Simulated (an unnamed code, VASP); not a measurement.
# Al36NO53 (amorphous Al2O3 at 2.75 g/cm^3): VASP beside the unnamed code

One calculation is typed for both programs; each brings its own data sets. How far apart do they land? Of the first pair: The structure shown is the start of the unnamed-code relaxation below; VASP solves that cell, so the two are compared at the walk's first step.

Program: the unnamed code. Level of theory: plane waves, with VASP 6.6.1 beside it; PBE. Results are calculated unless marked as measured.

### 1. The starting structure

The cell holds 90 atoms: 36 Al, 53 O and 1 N. Its edges and angles: a = 10.355 Å, b = 10.355 Å, c = 10.355 Å, α = 90.0°, β = 90.0°, γ = 90.0°. It derives from Al2O3 (amorphous Al2O3 at 2.75 g/cm^3). As first built, before any earlier steps moved the atoms or strained the cell (in the runner's words): 90 atoms (36 Al, 54 O) placed at random at 2.75 g/cm^3, melted at 5000 K for 10 ps at fixed volume with the Morse and Coulomb pair potential with partial charges (Pedone, Malavasi, Menziani, Cormack and Segre, J. Phys. Chem. B 110, 11780 (2006)). Quenched from 5000 K to 300 K at 50 K/ps and fixed volume, held 5 ps, then minimised at fixed cell. Nearest the centre at fractional (0.701, 0.092, 0.468): N90 at 0.00 Å, Al3 at 1.78 Å, Al15 at 1.80 Å, Al4 at 1.86 Å, O51 at 2.69 Å, O87 at 2.76 Å, O58 at 2.78 Å, O70 at 2.82 Å.

### 2. The unnamed code: relaxation, PBE

The unnamed code runs on its default PAW (the set named soft_2) files.

The two programs are compared at the cell with which this relaxation starts, whose forces are those of its first step.

input.yaml reads:

```yaml
crystal:
  lattice:
    - [10.3547, 0.0, 0.0]
    - [0.0, 10.3547, 0.0]
    - [0.0, 0.0, 10.3547]
  atoms:
    - { symbol: Al, position: [0.95838, 0.78869, 0.24048] }
    - { symbol: Al, position: [0.36751, 0.17846, 0.20887] }
    - { symbol: Al, position: [0.60804, 0.10217, 0.32383], spin: 0.6 }
    - { symbol: Al, position: [0.64779, 0.1495, 0.63023], spin: 0.6 }
    - { symbol: Al, position: [0.52521, 0.83301, 0.38997] }
    - { symbol: Al, position: [0.23906, 0.15153, 0.79125] }
    - { symbol: Al, position: [0.22774, 0.75101, 0.7222] }
    - { symbol: Al, position: [0.34739, 0.37458, 0.98634] }
    - { symbol: Al, position: [0.13037, 0.08036, 0.35644] }
    - { symbol: Al, position: [0.05777, 0.26923, 0.98246] }
    - { symbol: Al, position: [0.66562, 0.8622, 0.12782] }
    - { symbol: Al, position: [0.80586, 0.72133, 0.45264] }
    - { symbol: Al, position: [0.23082, 0.7988, 0.40747] }
    - { symbol: Al, position: [0.60286, 0.53101, 0.36015] }
    - { symbol: Al, position: [0.85717, 0.01715, 0.45929], spin: 0.6 }
    - { symbol: Al, position: [0.34575, 0.07619, 0.50135] }
    - { symbol: Al, position: [0.31603, 0.53633, 0.52414] }
    - { symbol: Al, position: [0.89453, 0.02223, 0.01645] }
    - { symbol: Al, position: [0.75097, 0.65909, 0.75872] }
    - { symbol: Al, position: [0.46797, 0.94048, 0.69275] }
    - { symbol: Al, position: [0.0112, 0.48788, 0.36527] }
    - { symbol: Al, position: [0.43972, 0.62884, 0.81142] }
    - { symbol: Al, position: [0.92715, 0.87372, 0.73634] }
    - { symbol: Al, position: [0.87461, 0.66986, 0.0054] }
    - { symbol: Al, position: [0.93043, 0.15283, 0.73664] }
    - { symbol: Al, position: [0.1743, 0.58487, 0.99873] }
    - { symbol: Al, position: [0.16886, 0.98755, 0.07232] }
    - { symbol: Al, position: [0.59692, 0.57629, 0.03453] }
    - { symbol: Al, position: [0.37169, 0.76326, 0.13873] }
    - { symbol: Al, position: [0.41415, 0.35978, 0.68927] }
    - { symbol: Al, position: [0.7911, 0.39006, 0.88215] }
    - { symbol: Al, position: [0.64616, 0.16585, 0.05668] }
    - { symbol: Al, position: [0.88819, 0.23061, 0.23749] }
    - { symbol: Al, position: [0.81608, 0.40085, 0.58467] }
    - { symbol: Al, position: [0.31939, 0.48928, 0.25888] }
    - { symbol: Al, position: [0.12695, 0.30418, 0.56142] }
    - { symbol: O, position: [0.11655, 0.79621, 0.29011] }
    - { symbol: O, position: [0.91661, 0.02112, 0.8496] }
    - { symbol: O, position: [0.48804, 0.13472, 0.10199] }
    - { symbol: O, position: [0.18688, 0.50119, 0.37197] }
    - { symbol: O, position: [0.43948, 0.53074, 0.66763] }
    - { symbol: O, position: [0.46751, 0.93231, 0.51694] }
    - { symbol: O, position: [0.68061, 0.27802, 0.93967] }
    - { symbol: O, position: [0.92144, 0.63476, 0.35812] }
    - { symbol: O, position: [0.38053, 0.78028, 0.31384] }
    - { symbol: O, position: [0.61078, 0.01802, 0.72912] }
    - { symbol: O, position: [0.28844, 0.87579, 0.04947] }
    - { symbol: O, position: [0.00737, 0.92822, 0.10323] }
    - { symbol: O, position: [0.6354, 0.70218, 0.41111] }
    - { symbol: O, position: [0.26077, 0.39452, 0.60785] }
    - { symbol: O, position: [0.79709, 0.24124, 0.65752] }
    - { symbol: O, position: [0.33289, 0.05881, 0.68185] }
    - { symbol: O, position: [0.08999, 0.83669, 0.73152] }
    - { symbol: O, position: [0.20751, 0.20016, 0.4521] }
    - { symbol: O, position: [0.95983, 0.11436, 0.35492] }
    - { symbol: O, position: [0.17027, 0.40521, 0.98905] }
    - { symbol: O, position: [0.21952, 0.96477, 0.44818] }
    - { symbol: O, position: [0.60359, 0.93457, 0.2733] }
    - { symbol: O, position: [0.81319, 0.74837, 0.62183] }
    - { symbol: O, position: [0.39528, 0.79719, 0.75048] }
    - { symbol: O, position: [0.25163, 0.63013, 0.84879] }
    - { symbol: O, position: [0.42988, 0.50985, 0.39375] }
    - { symbol: O, position: [0.94583, 0.17842, 0.08306] }
    - { symbol: O, position: [0.34476, 0.3441, 0.16341] }
    - { symbol: O, position: [0.02914, 0.64102, 0.05594] }
    - { symbol: O, position: [0.24767, 0.6955, 0.55018] }
    - { symbol: O, position: [0.79013, 0.4894, 0.73298] }
    - { symbol: O, position: [0.09834, 0.19893, 0.69699] }
    - { symbol: O, position: [0.4423, 0.14122, 0.36108] }
    - { symbol: O, position: [0.91349, 0.01061, 0.61733] }
    - { symbol: O, position: [0.98492, 0.39953, 0.52389] }
    - { symbol: O, position: [0.85891, 0.8695, 0.37511] }
    - { symbol: O, position: [0.5403, 0.74993, 0.085] }
    - { symbol: O, position: [0.60487, 0.66437, 0.84486] }
    - { symbol: O, position: [0.16529, 0.12464, 0.94754] }
    - { symbol: O, position: [0.96305, 0.37612, 0.25141] }
    - { symbol: O, position: [0.80973, 0.76503, 0.13594] }
    - { symbol: O, position: [0.94056, 0.30209, 0.86215] }
    - { symbol: O, position: [0.77022, 0.53214, 0.98723] }
    - { symbol: O, position: [0.34927, 0.28346, 0.83604] }
    - { symbol: "N", position: [0.70068, 0.09172, 0.46832], spin: 0.6 }
    - { symbol: O, position: [0.72473, 0.00441, 0.04548] }
    - { symbol: O, position: [0.71874, 0.45796, 0.46146] }
    - { symbol: O, position: [0.859, 0.75421, 0.85743] }
    - { symbol: O, position: [0.45815, 0.50135, 0.94805] }
    - { symbol: O, position: [0.2129, 0.09574, 0.20485] }
    - { symbol: O, position: [0.51697, 0.25454, 0.61121] }
    - { symbol: O, position: [0.71675, 0.19493, 0.223] }
    - { symbol: O, position: [0.59115, 0.51573, 0.19364] }
    - { symbol: O, position: [0.2942, 0.60511, 0.12932] }
magnetization:
  spin_polarized: true
kpoints:
  mp_grid: { grid: [1, 1, 1] }
hamiltonian:
  xc: pbe
scf:
  occupations: { method: fermi_dirac, width: 0.025 }
  lower_state_search: "off"
output:
  forces: true
  eigenvalues: true
relax:
  f_tol: 0.05
  max_steps: 90
```

Command:

```bash
$ dft run input.yaml --threads 4 --pin off --max-ram 8192MiB --backend cpu --events-out ev --progress --plain --runs-dir out
```

Numbers of over 12 decimals in the logs are rounded to 6 here.

The program printed:

```text
Engine: dft, x86_64-unknown-linux-gnu
Pseudopotentials: kind: paw
Pseudopotential: Al, paw, valence charge 3, recommended cutoff 420 eV (normal), Al.paw
Pseudopotential: O, paw, valence charge 6, recommended cutoff 420 eV (normal), O.paw
Pseudopotential: N, paw, valence charge 5, recommended cutoff 420 eV (normal), N.paw
Functional definition: PBE
  parameter kappa = 0.804
  parameter beta = 0.066725
  exchange = pbe_x(kappa = kappa, mu = beta*pi^2/3)
  correlation = pbe_c(beta = beta)
Crystal: 90 atoms, lattice volume = 1110.229 Å³
Basis set: ecut = 420 eV, 21823 PW (Γ), exchange–correlation on 144×144×144 points (8 copies of the dense FFT grid, shifted against one another)
Bands: 307, of which v1, the nominal top of the filled ones, is band 216 counted from 1 (215 counted from 0)
Symmetry: 1 space group operations
Space group: P1 (ITA 1), of the structure as read, at distance tolerance 1.0e-4 Å
Magnetic group: BNS 1.1 (UNI 1), of the structure as read, at distance tolerance 1.0e-4 Å
k-points: 1
Non-local potential: Al, projectors of the file, l = 0: 2, l = 1: 2, l = 2: 1
Non-local potential: O, projectors of the file, l = 0: 2, l = 1: 2, l = 2: 1
Non-local potential: N, projectors of the file, l = 0: 2, l = 1: 2, l = 2: 1
PAW form: soft (Blöchl's): semilocal exchange-correlation on the pseudo side does not see the compensation charge
PAW one-centre angular grid: Al, 110 points (default); XC on 64 Gauss nodes
PAW one-centre angular grid: O, 110 points (default); XC on 64 Gauss nodes
PAW one-centre angular grid: N, 110 points (default); XC on 64 Gauss nodes
Initial density: superposition of atomic densities (chi_scale 0.1, normalization cell, long waves kept (reshape's long-wave potential 0.30 eV rms))
Starting moments: Σ|m| = 2.4 μB on 4 of 90 sites
Initial wavefunctions: pseudopotential atomic-orbital guess
Functional: x = pbe(κ = 0.804, μ = 0.219515), c = pbe(β = 0.066725)
SCF iter   1: F=—  HF=-49980.010274 eV  |F-HF|=—  |Δ(HF+E_count)|=         —  Δρ=6.30e-2 (↑5.99e-2 ↓6.30e-2)  dr2=1.90e2  dr2_m=3.17e-1  M=0.005 μB ∫|m|=0.298 μB  β_m=0.30  ethr=3.10e-3  ⟨swp⟩=6.0  Hψ=2646  notcnv=0  defer=50
preconditioner: auto → Resta (q_TF=auto, 2.330 Å⁻¹)  ε∞=3.0  [insulator: Δε(μ)=5.041 eV  Ē_g=16.367 eV  σ=0.025 eV  W_gap=0.51  n_scr=250 (ndim 8)  ℏωp=23.1 eV  f_vac=0.011  D(μ)=20.68/eV (n_scr^D=122)  ε∞_Penn≈3.0]
spin=Collinear: Resta preconditioning applied to the charge; magnetization (m = ρ↑ − ρ↓) channel mixes plain (no charge-response kernel on spin).
SCF iter   2: F=—  HF=-49937.116165 eV  |F-HF|=—  |Δ(HF+E_count)|=    4.29e1  Δρ=2.80e-2 (↑2.66e-2 ↓2.80e-2)  dr2=4.28e1  dr2_m=1.21e-1  M=0.186 μB ∫|m|=0.393 μB  β_m=0.30  ethr=3.10e-3  ⟨swp⟩=3.0  Hψ=1166  notcnv=0  defer=168
SCF iter   3: F=—  HF=-49929.007645 eV  |F-HF|=—  |Δ(HF+E_count)|=    8.11e0  Δρ=1.96e-2 (↑1.63e-2 ↓1.96e-2)  dr2=8.97e0  dr2_m=2.37e-1  M=0.999 μB ∫|m|=1.166 μB  β_m=0.30  ethr=3.10e-3  ⟨swp⟩=3.0  Hψ=1002  notcnv=0  defer=168
SCF iter   4: F=—  HF=-49928.171570 eV  |F-HF|=—  |Δ(HF+E_count)|=   8.36e-1  Δρ=1.38e-2 (↑1.16e-2 ↓1.38e-2)  dr2=4.07e0  dr2_m=1.40e-1  M=1.000 μB ∫|m|=1.074 μB  β_m=0.30  ethr=2.08e-3  ⟨swp⟩=1.5  Hψ=871  notcnv=0  defer=168
SCF iter   5: F=—  HF=-49928.161981 eV  |F-HF|=—  |Δ(HF+E_count)|=   9.59e-3  Δρ=1.27e-2 (↑8.04e-3 ↓1.27e-2)  dr2=7.34e0  dr2_m=1.21e-1  M=0.071 μB ∫|m|=0.245 μB  β_m=0.30  ethr=9.44e-4  ⟨swp⟩=3.0  Hψ=925  notcnv=0  defer=168
SCF iter   6: F=—  HF=-49927.943550 eV  |F-HF|=—  |Δ(HF+E_count)|=   2.18e-1  Δρ=4.92e-3 (↑4.20e-3 ↓4.92e-3)  dr2=3.08e-1  dr2_m=1.36e-1  M=1.000 μB ∫|m|=1.039 μB  β_m=0.30  ethr=9.44e-4  ⟨swp⟩=1.5  Hψ=747  notcnv=0  defer=168
SCF iter   7: F=—  HF=-49928.144986 eV  |F-HF|=—  |Δ(HF+E_count)|=   2.01e-1  Δρ=4.88e-3 (↑2.46e-3 ↓4.88e-3)  dr2=3.91e-1  dr2_m=9.98e-2  M=1.000 μB ∫|m|=1.040 μB  β_m=0.30  ethr=7.15e-5  ⟨swp⟩=3.0  Hψ=807  notcnv=0  defer=168
SCF iter   8: F=—  HF=-49928.160517 eV  |F-HF|=—  |Δ(HF+E_count)|=   1.55e-2  Δρ=3.51e-3 (↑1.89e-3 ↓3.51e-3)  dr2=2.12e-1  dr2_m=5.54e-2  M=1.000 μB ∫|m|=1.043 μB  β_m=0.30  ethr=7.15e-5  ⟨swp⟩=2.0  Hψ=917  notcnv=0  defer=168
SCF iter   9: F=—  HF=-49928.183941 eV  |F-HF|=—  |Δ(HF+E_count)|=   2.34e-2  Δρ=2.54e-3 (↑1.34e-3 ↓2.54e-3)  dr2=1.08e-1  dr2_m=2.98e-2  M=1.000 μB ∫|m|=1.048 μB  β_m=0.30  ethr=4.93e-5  ⟨swp⟩=2.5  Hψ=787  notcnv=0  defer=168
Mixer restart at iter 9: flushing history
spin-set hold released at iteration 9 (site moments contracting): the magnetisation degrees of freedom join the quasi-Newton model from the next iteration; the mixer history was flushed
SCF iter  10: F=—  HF=-49928.180040 eV  |F-HF|=—  |Δ(HF+E_count)|=   3.90e-3  Δρ=1.69e-3 (↑1.12e-3 ↓1.69e-3)  dr2=3.63e-2  dr2_m=1.73e-2  M=1.000 μB ∫|m|=1.053 μB  β_m=0.52  ethr=2.50e-5  ⟨swp⟩=2.0  Hψ=794  notcnv=0  defer=168
[...]
--- Relaxed structure (12 steps of the walk, 8 accepted, 0 SCFs on fresh bases) ---
  F+E_penalty+E_count = -49928.37685734 eV   max|allowed force component| = 3.270e-2 eV/Å
  atoms:
    - { symbol: Al, position: [0.961317, 0.783764, 0.235585] }
    - { symbol: Al, position: [0.364182, 0.180759, 0.214095] }
    - { symbol: Al, position: [0.599330, 0.105101, 0.309378] }
    - { symbol: Al, position: [0.644941, 0.151156, 0.631415] }
    - { symbol: Al, position: [0.526426, 0.832374, 0.390642] }
    - { symbol: Al, position: [0.238456, 0.152401, 0.791934] }
    - { symbol: Al, position: [0.227528, 0.750413, 0.722393] }
    - { symbol: Al, position: [0.342464, 0.380767, 0.985625] }
    - { symbol: Al, position: [0.130003, 0.078356, 0.357629] }
    - { symbol: Al, position: [0.056124, 0.270074, 0.982004] }
    - { symbol: Al, position: [0.665168, 0.861947, 0.127124] }
    - { symbol: Al, position: [0.808006, 0.719025, 0.449569] }
    - { symbol: Al, position: [0.231223, 0.797714, 0.407346] }
    - { symbol: Al, position: [0.603159, 0.530512, 0.359846] }
    - { symbol: Al, position: [0.856990, 0.013442, 0.456716] }
    - { symbol: Al, position: [0.343853, 0.075262, 0.502725] }
    - { symbol: Al, position: [0.315345, 0.536002, 0.523798] }
    - { symbol: Al, position: [0.895128, 0.020770, 0.015033] }
    - { symbol: Al, position: [0.751592, 0.658294, 0.755943] }
    - { symbol: Al, position: [0.467660, 0.940560, 0.693516] }
    - { symbol: Al, position: [0.013759, 0.486166, 0.363880] }
    - { symbol: Al, position: [0.440196, 0.631236, 0.812106] }
    - { symbol: Al, position: [0.928119, 0.872786, 0.734335] }
    - { symbol: Al, position: [0.873047, 0.669701, 0.00411341] }
[...]
- { symbol: Al, position: [0.372420, 0.763889, 0.139519] }
    - { symbol: Al, position: [0.412239, 0.363402, 0.693105] }
    - { symbol: Al, position: [0.789433, 0.389602, 0.880634] }
    - { symbol: Al, position: [0.652907, 0.169085, 0.059544] }
    - { symbol: Al, position: [0.892854, 0.229254, 0.237551] }
    - { symbol: Al, position: [0.816304, 0.399934, 0.583074] }
    - { symbol: Al, position: [0.321695, 0.489851, 0.258607] }
    - { symbol: Al, position: [0.126261, 0.303989, 0.562420] }
    - { symbol: O, position: [0.118599, 0.796392, 0.288348] }
    - { symbol: O, position: [0.914984, 0.019947, 0.847910] }
    - { symbol: O, position: [0.502465, 0.133757, 0.129150] }
    - { symbol: O, position: [0.189249, 0.501332, 0.372101] }
    - { symbol: O, position: [0.436637, 0.533789, 0.668437] }
    - { symbol: O, position: [0.467828, 0.930797, 0.518208] }
    - { symbol: O, position: [0.676859, 0.278988, 0.938304] }
    - { symbol: O, position: [0.923129, 0.631843, 0.354381] }
    - { symbol: O, position: [0.381438, 0.778443, 0.314866] }
    - { symbol: O, position: [0.609557, 0.019043, 0.731581] }
    - { symbol: O, position: [0.290777, 0.878265, 0.050771] }
    - { symbol: O, position: [0.00822217, 0.926404, 0.100492] }
    - { symbol: O, position: [0.636512, 0.701074, 0.410510] }
    - { symbol: O, position: [0.259647, 0.394981, 0.609080] }
    - { symbol: O, position: [0.798260, 0.240095, 0.654868] }
    - { symbol: O, position: [0.333103, 0.059780, 0.682845] }
    - { symbol: O, position: [0.091003, 0.836951, 0.733913] }
    - { symbol: O, position: [0.204602, 0.198927, 0.453702] }
    - { symbol: O, position: [0.960774, 0.112252, 0.354077] }
    - { symbol: O, position: [0.165998, 0.408894, 0.989492] }
    - { symbol: O, position: [0.219199, 0.963096, 0.449433] }
    - { symbol: O, position: [0.601630, 0.931837, 0.271840] }
    - { symbol: O, position: [0.814820, 0.746792, 0.619218] }
    - { symbol: O, position: [0.394456, 0.797991, 0.751839] }
[...]
- { symbol: N, position: [0.693444, 0.090907, 0.464666] }
[...]
- { symbol: O, position: [0.720724, 0.458071, 0.459193] }
    - { symbol: O, position: [0.860567, 0.751851, 0.855112] }
    - { symbol: O, position: [0.457660, 0.503258, 0.947031] }
    - { symbol: O, position: [0.211979, 0.095958, 0.205296] }
    - { symbol: O, position: [0.518298, 0.260864, 0.619345] }
    - { symbol: O, position: [0.722900, 0.199739, 0.222529] }
    - { symbol: O, position: [0.588597, 0.515337, 0.193110] }
    - { symbol: O, position: [0.293904, 0.605537, 0.129209] }
```

The job ended after 2.3 min (4 threads of AMD EPYC 9B14 (Zen 4), shared host; peak memory 2.1 GiB).

[end of part 1 of 2]

[Lines on the potential files, build, host, timing and source positions are cut from VASP's logs without a mark.]

[Logs are printed without paths, hosts, clocks, repeated set-up lines and the standing remarks that a program may print on its own settings, such as how far it seeks lower states.]

[Hosts, paths, dates, database ids (printed as entryN), source tags and the programs' standing remarks are cut or masked in the printed files.]

[VASP runs that did not converge can be left out without a line of their own.]
